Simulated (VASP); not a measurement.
Set up this calculation in VASP 6.6.1, as the native input.

| Quantity | Value |
| --- | --- |
| Task | single point |
| Functional | PBEsol |
| Potentials or basis | VASP PAW PBE potentials, release 64 (Mn_pv, Zn) |
| Cutoff | 520 eV |
| k mesh | 15 × 15 × 8 |
| Occupations | fermi-dirac, width 0.1 eV |
| Spin | collinear spin, ferromagnetic start |
| Starting moments | [4.0, 0.0] μB |
| Dipole correction | no |
| Further INCAR settings | ALGO = Normal; EDIFF = 1e-07; NBANDS = 24 |

The structure of MnZn lies in POSCAR:

```
MnZn
1.0
    2.6414920000      0.0000000000      0.0000000000
   -1.3207460000      2.2875990000      0.0000000000
    0.0000000000      0.0000000000      4.3569395100
Mn Zn
1 1
Direct
    0.6666666667      0.3333333333      0.5000000000
    0.3333333333      0.6666666667      0.0000000000
```

One way to write it, as run:

INCAR

```
ALGO = Normal
EDIFF = 1E-7
ENCUT = 520
GGA = PS
ISIF = 2
ISMEAR = -1
ISPIN = 2
LASPH = T
LCHARG = F
LMAXMIX = 4
LORBIT = 11
LREAL = F
LWAVE = F
MAGMOM = 4 0
NBANDS = 24
NELM = 150
PREC = Accurate
SIGMA = 0.1
```

KPOINTS

```
k-points
0
Gamma
  15 15 8
```

Potentials or basis: VASP PAW PBE potentials, release 64 (Mn_pv, Zn).

Command:

```console
$ cat potpaw_PBE.64/Mn_pv/POTCAR potpaw_PBE.64/Zn/POTCAR > POTCAR
$ mpirun -np 1 vasp_std > vasp.out
```

Results of the run:

```json
{
  "Pressure": "-7.1 GPa",
  "Net moment": "2.32 μB per cell",
  "Site moments": "Mn +2.32; Zn -0.05 μB",
  "Valence electrons inside the program's atomic spheres": "Mn 11.67; Zn 10.90"
}
```

Caveat: the PAW data sets were made with another functional, which shifts forces and pressure a little.

Wall time 3 min on 1 thread of Oxide Virtual Turin-like Processor, with other jobs on the host, peak memory 0.21 GiB.
